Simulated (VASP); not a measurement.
# YBe (P-3m1) in VASP: single point with PBE

Aim: the single point of YBe with PBE.

Program: VASP 6.6.1. These are calculated values, not measurements. Logs are shortened: lines on timing, memory, paths and dates and some standing lists are left out, and cuts for length are marked.

**1. The cell of the first run**

The structure is trigonal, space group P-3m1 (No. 164). Conventional cell: a = 3.064 Å, b = 3.064 Å, c = 10.080 Å, α = 90.00°, β = 90.00°, γ = 120.00°. Y (site symmetry 3m) has 9 Y at 3.06 to 3.15 Å and 3 Be at 3.10 Å as nearest neighbours. Be (site symmetry 3m) has 9 Be at 2.96 to 3.06 Å and 3 Y at 3.10 Å as nearest neighbours.

The cell comes from a database or a generator and needn't be the stable form of this composition.

**2. Single point, PBE (Mg replaced by Be, lengths x 0.918, strained and moved within the space group)**

Contents of INCAR:

```
PREC = Accurate
ENCUT = 520
EDIFF = 1E-6
ISMEAR = 0
SIGMA = 0.1
LREAL = F
LASPH = T
NELM = 100
ALGO = Normal
ISIF = 2
LWAVE = F
LCHARG = F
GGA = PE
NBANDS = 21
```

Contents of KPOINTS:

```
Automatic mesh
0
Gamma
  15 15 4
```

Contents of POSCAR:

```
YBe
1.0
    3.0639396100      0.0000000000      0.0000000000
   -1.5319698050      2.6534495379      0.0000000000
    0.0000000000      0.0000000000     10.0800804841
Y Be
2 2
Direct
    0.6666666700      0.3333333300      0.8708950000
    0.3333333300      0.6666666700      0.1291050000
    0.3333333300      0.6666666700      0.6180210000
    0.6666666700      0.3333333300      0.3819790000
```

Potentials or basis: VASP PAW PBE potentials, release 64 (Y_sv, Be).

Started as:

```sh
$ cat potpaw_PBE.64/Y_sv/POTCAR potpaw_PBE.64/Be/POTCAR > POTCAR
$ mpirun -np 1 vasp_std > vasp.out
```

OUTCAR:

```text
PREC = Accurate
   ENCUT = 520
   EDIFF = 1E-6
   ISMEAR = 0
   LREAL = F
   LASPH = T
   NELM = 100
   ISIF = 2
   GGA = PE

 ion  position               nearest neighbor table
   1  0.667  0.333  0.871-   3 3.10   3 3.10   3 3.10   2 3.15   2 3.15   2 3.15
   2  0.333  0.667  0.129-   4 3.10   4 3.10   4 3.10   1 3.15   1 3.15   1 3.15
   3  0.333  0.667  0.618-   1 3.10   1 3.10   1 3.10
   4  0.667  0.333  0.382-   2 3.10   2 3.10   2 3.10

  LATTYP: Found a hexagonal cell.
 ALAT       =     3.0639396100
 C/A-ratio  =     3.2899083426

  Lattice vectors:

 A1 = (   3.0639396100,   0.0000000000,   0.0000000000)
 A2 = (  -1.5319698050,   2.6534495379,   0.0000000000)
 A3 = (   0.0000000000,   0.0000000000,  10.0800804841)

Analysis of symmetry for initial positions (statically):
=====================================================================
 Subroutine PRICEL returns:
 Original cell was already a primitive cell.

 Routine SETGRP: Setting up the symmetry group for a
 hexagonal supercell.

 Subroutine GETGRP returns: Found 12 space group operations
 (whereof 12 operations were pure point group operations)
 out of a pool of 24 trial point group operations.

The static configuration has the point symmetry D_3d.

Analysis of symmetry for dynamics (positions and initial velocities):
=====================================================================
 Subroutine PRICEL returns:
 Original cell was already a primitive cell.

 Routine SETGRP: Setting up the symmetry group for a
 hexagonal supercell.

 Subroutine GETGRP returns: Found 12 space group operations
 (whereof 12 operations were pure point group operations)
 out of a pool of 24 trial point group operations.

The dynamic configuration has the point symmetry D_3d.

 Subroutine INISYM returns: Found 12 space group operations
 (whereof 12 operations are pure point group operations),
 and found     1 'primitive' translations

----------------------------------------------------------------------------------------

                                     Primitive cell

  volume of cell :      81.9511

  direct lattice vectors                    reciprocal lattice vectors
     3.063939610  0.000000000  0.000000000     0.326377190  0.188433958  0.000000000
    -1.531969805  2.653449538  0.000000000     0.000000000  0.376867917  0.000000000
     0.000000000  0.000000000 10.080080484     0.000000000  0.000000000  0.099205557

  length of vectors
     3.063939610  3.063939610 10.080080484     0.376867917  0.376867917  0.099205557

[... 81 lines left out ...]
   LASPH  =      T    aspherical Exc in radial PAW
   ENCUT  =  520.0 eV  38.22 Ry    6.18 a.u.   5.70  5.70 18.74*2*pi/ulx,y,z
   NELM   =    100;   NELMIN=  2; NELMDL= -5     # of ELM steps
   EDIFF  = 0.1E-05   stopping-criterion for ELM
   LREAL  =      F    real-space projection
   EDIFFG = 0.1E-04   stopping-criterion for IOM
   NSW    =      0    number of steps for IOM
   IBRION =     -1    ionic relax: 0-MD 1-quasi-New 2-CG
   NFREE  =      0    steps in history (QN), initial steepest desc. (CG)
   ISIF   =      2    stress and relaxation
   ISYM   =      2    0-nonsym 1-usesym 2-fastsym
   POTIM  = 0.5000    time-step for ionic-motion
   TEBEG  =    0.0;   TEEND  =   0.0 temperature during run
   PSTRESS=    0.0 pullay stress
   NELECT =      26.0000    total number of electrons
   NUPDOWN=      -1.0000    fix difference up-down
   EMIN   =  10.00;   EMAX   =-10.00  energy-range for DOS
   EFERMI =   0.00;   METHOD = LEGACY
   ISMEAR =     0;   SIGMA  =   0.10  broadening in eV -4-tet -1-fermi 0-gaus
   EFERMI_NEDOS =   21; number of points for ismear=-14 and -15
   IALGO  =     38    algorithm
   IMIX   =      4    mixing-type and parameters
     AMIX     =   0.40;   BMIX     =  1.00
     AMIX_MAG =   1.60;   BMIX_MAG =  1.00
  volume/ion in A,a.u.               =      20.49       138.26
  Fermi-wavevector in a.u.,A,eV,Ry     =   1.116557  2.109987 16.962380  1.246700
  Thomas-Fermi vector in A             =   2.253172
   LORBIT       =      0    0 simple, 1 ext, 2 COOP (PROOUT), +10 PAW based schemes
   GGA     = PE    functional components
   LHFCALC =     F    Hartree Fock is set to
   AEXX    =    0.0000 exact exchange contribution
   IVDW    =     0    specifies the selected vdW correction
   LEPSILON=     F    determine dielectric tensor
   LRPA    =     F    only Hartree local field effects (RPA)
 non-spin polarized calculation
 Gauss-broadening in eV      SIGMA  =   0.10
  energy-cutoff  :      520.00
  volume of cell :       81.95
 maximum number of plane-waves:      2227
 NGX is ok and might be reduce to    24
   NGX = 11   NGY = 11   NGZ = 37

 number of electron      26.0000001 magnetization

 Free energy of the ion-electron system (eV)
  ---------------------------------------------------
  ext. energy  EPLUGINS =         0.00000000
  ---------------------------------------------------
  free energy    TOTEN  =       -16.48440948 eV

  energy without entropy =      -16.46954402  energy(sigma->0) =      -16.47697675

 E-fermi :   3.2529     XC(G=0):  -9.6922

 val. band max:        3.2312847118   @ k =   0.2000   0.1333   0.5000
 cond. band min:       3.2551444395   @ k =   0.3333   0.3333   0.0000
 fundamental gap:      0.0238597278
 Fermi energy:         3.2529336744

 k-point     1 :       0.0000    0.0000    0.0000
  band No.  band energies     occupation
      1     -38.7030      2.00000
      2     -38.5424      2.00000
      3     -19.1847      2.00000
      4     -18.2134      2.00000
      5     -17.8663      2.00000
      6     -17.8663      2.00000
[... 565 lines left out ...]
     20       7.1424      0.00000
     21       7.4787      0.00000

 [... further k-points ...]
[... 5 lines left out ...]
  --------------------------------------------------------------------------------------
  -------------------------------------------------------------------------------------
  Total        3.0313038      3.0313038     -0.0810833      0.0000000     -0.0000000     -0.0000000
  in kB       59.2631878     59.2631877     -1.5852114      0.0000000     -0.0000000     -0.0000000
  external PRESSURE =      38.9803880 kB  Pullay stress =       0.0000000 kB

 VOLUME and BASIS-vectors are now :
 -----------------------------------------------------------------------------
  energy-cutoff  :      520.00
  volume of cell :       81.95
      direct lattice vectors                 reciprocal lattice vectors
     3.063939610  0.000000000  0.000000000     0.326377190  0.188433958  0.000000000
    -1.531969805  2.653449538  0.000000000     0.000000000  0.376867917  0.000000000
     0.000000000  0.000000000 10.080080484     0.000000000  0.000000000  0.099205557

 POSITION                                       TOTAL-FORCE (eV/Angst)
 -----------------------------------------------------------------------------------
      1.53197      0.88448      8.77869        -0.000000     -0.000000     -1.947929
     -0.00000      1.76897      1.30139         0.000000      0.000000      1.947929
     -0.00000      1.76897      6.22970        -0.000000      0.000000     -0.654087
      1.53197      0.88448      3.85038        -0.000000      0.000000      0.654087
 -----------------------------------------------------------------------------------
    total drift:                               -0.000000     -0.000000     -0.000000

  FREE ENERGIE OF THE ION-ELECTRON SYSTEM (eV)
  ---------------------------------------------------
  free  energy   TOTEN  =       -16.4844094790 eV

  energy  without entropy=      -16.4695440204  energy(sigma->0) =      -16.47697675
```

stdout:

```text
POSCAR found type information on POSCAR Y Be
 POSCAR found :  2 types and       4 ions
 scaLAPACK will be used
 LDA part: xc-table for (Slater+PW92), standard interpolation
 POSCAR, INCAR and KPOINTS ok, starting setup
 FFT: planning ... GRIDC
 FFT: planning ... GRID_SOFT
 FFT: planning ... GRID
 WAVECAR not read
 entering main loop
```

Wall time 2.9 min (1 thread of AMD EPYC 7R43 (Zen 3), shared host); peak memory 0.28 GiB.

What came out:

```
Free energy            : -16.4844 eV
Pressure               : 3.9 GPa
Largest force          : 1.948 eV/Å
Band gap on the k mesh : none (metal or under the smearing width)
```

Forces in eV/Å, atoms in the order of the input:
```
Y    0.000  0.000 -1.948
Y    0.000  0.000  1.948
Be   0.000  0.000 -0.654
Be   0.000  0.000  0.654
```

Caveat: forces of over 1 eV/Å show positions far from the minimum, so gaps and moduli don't describe the material at rest.
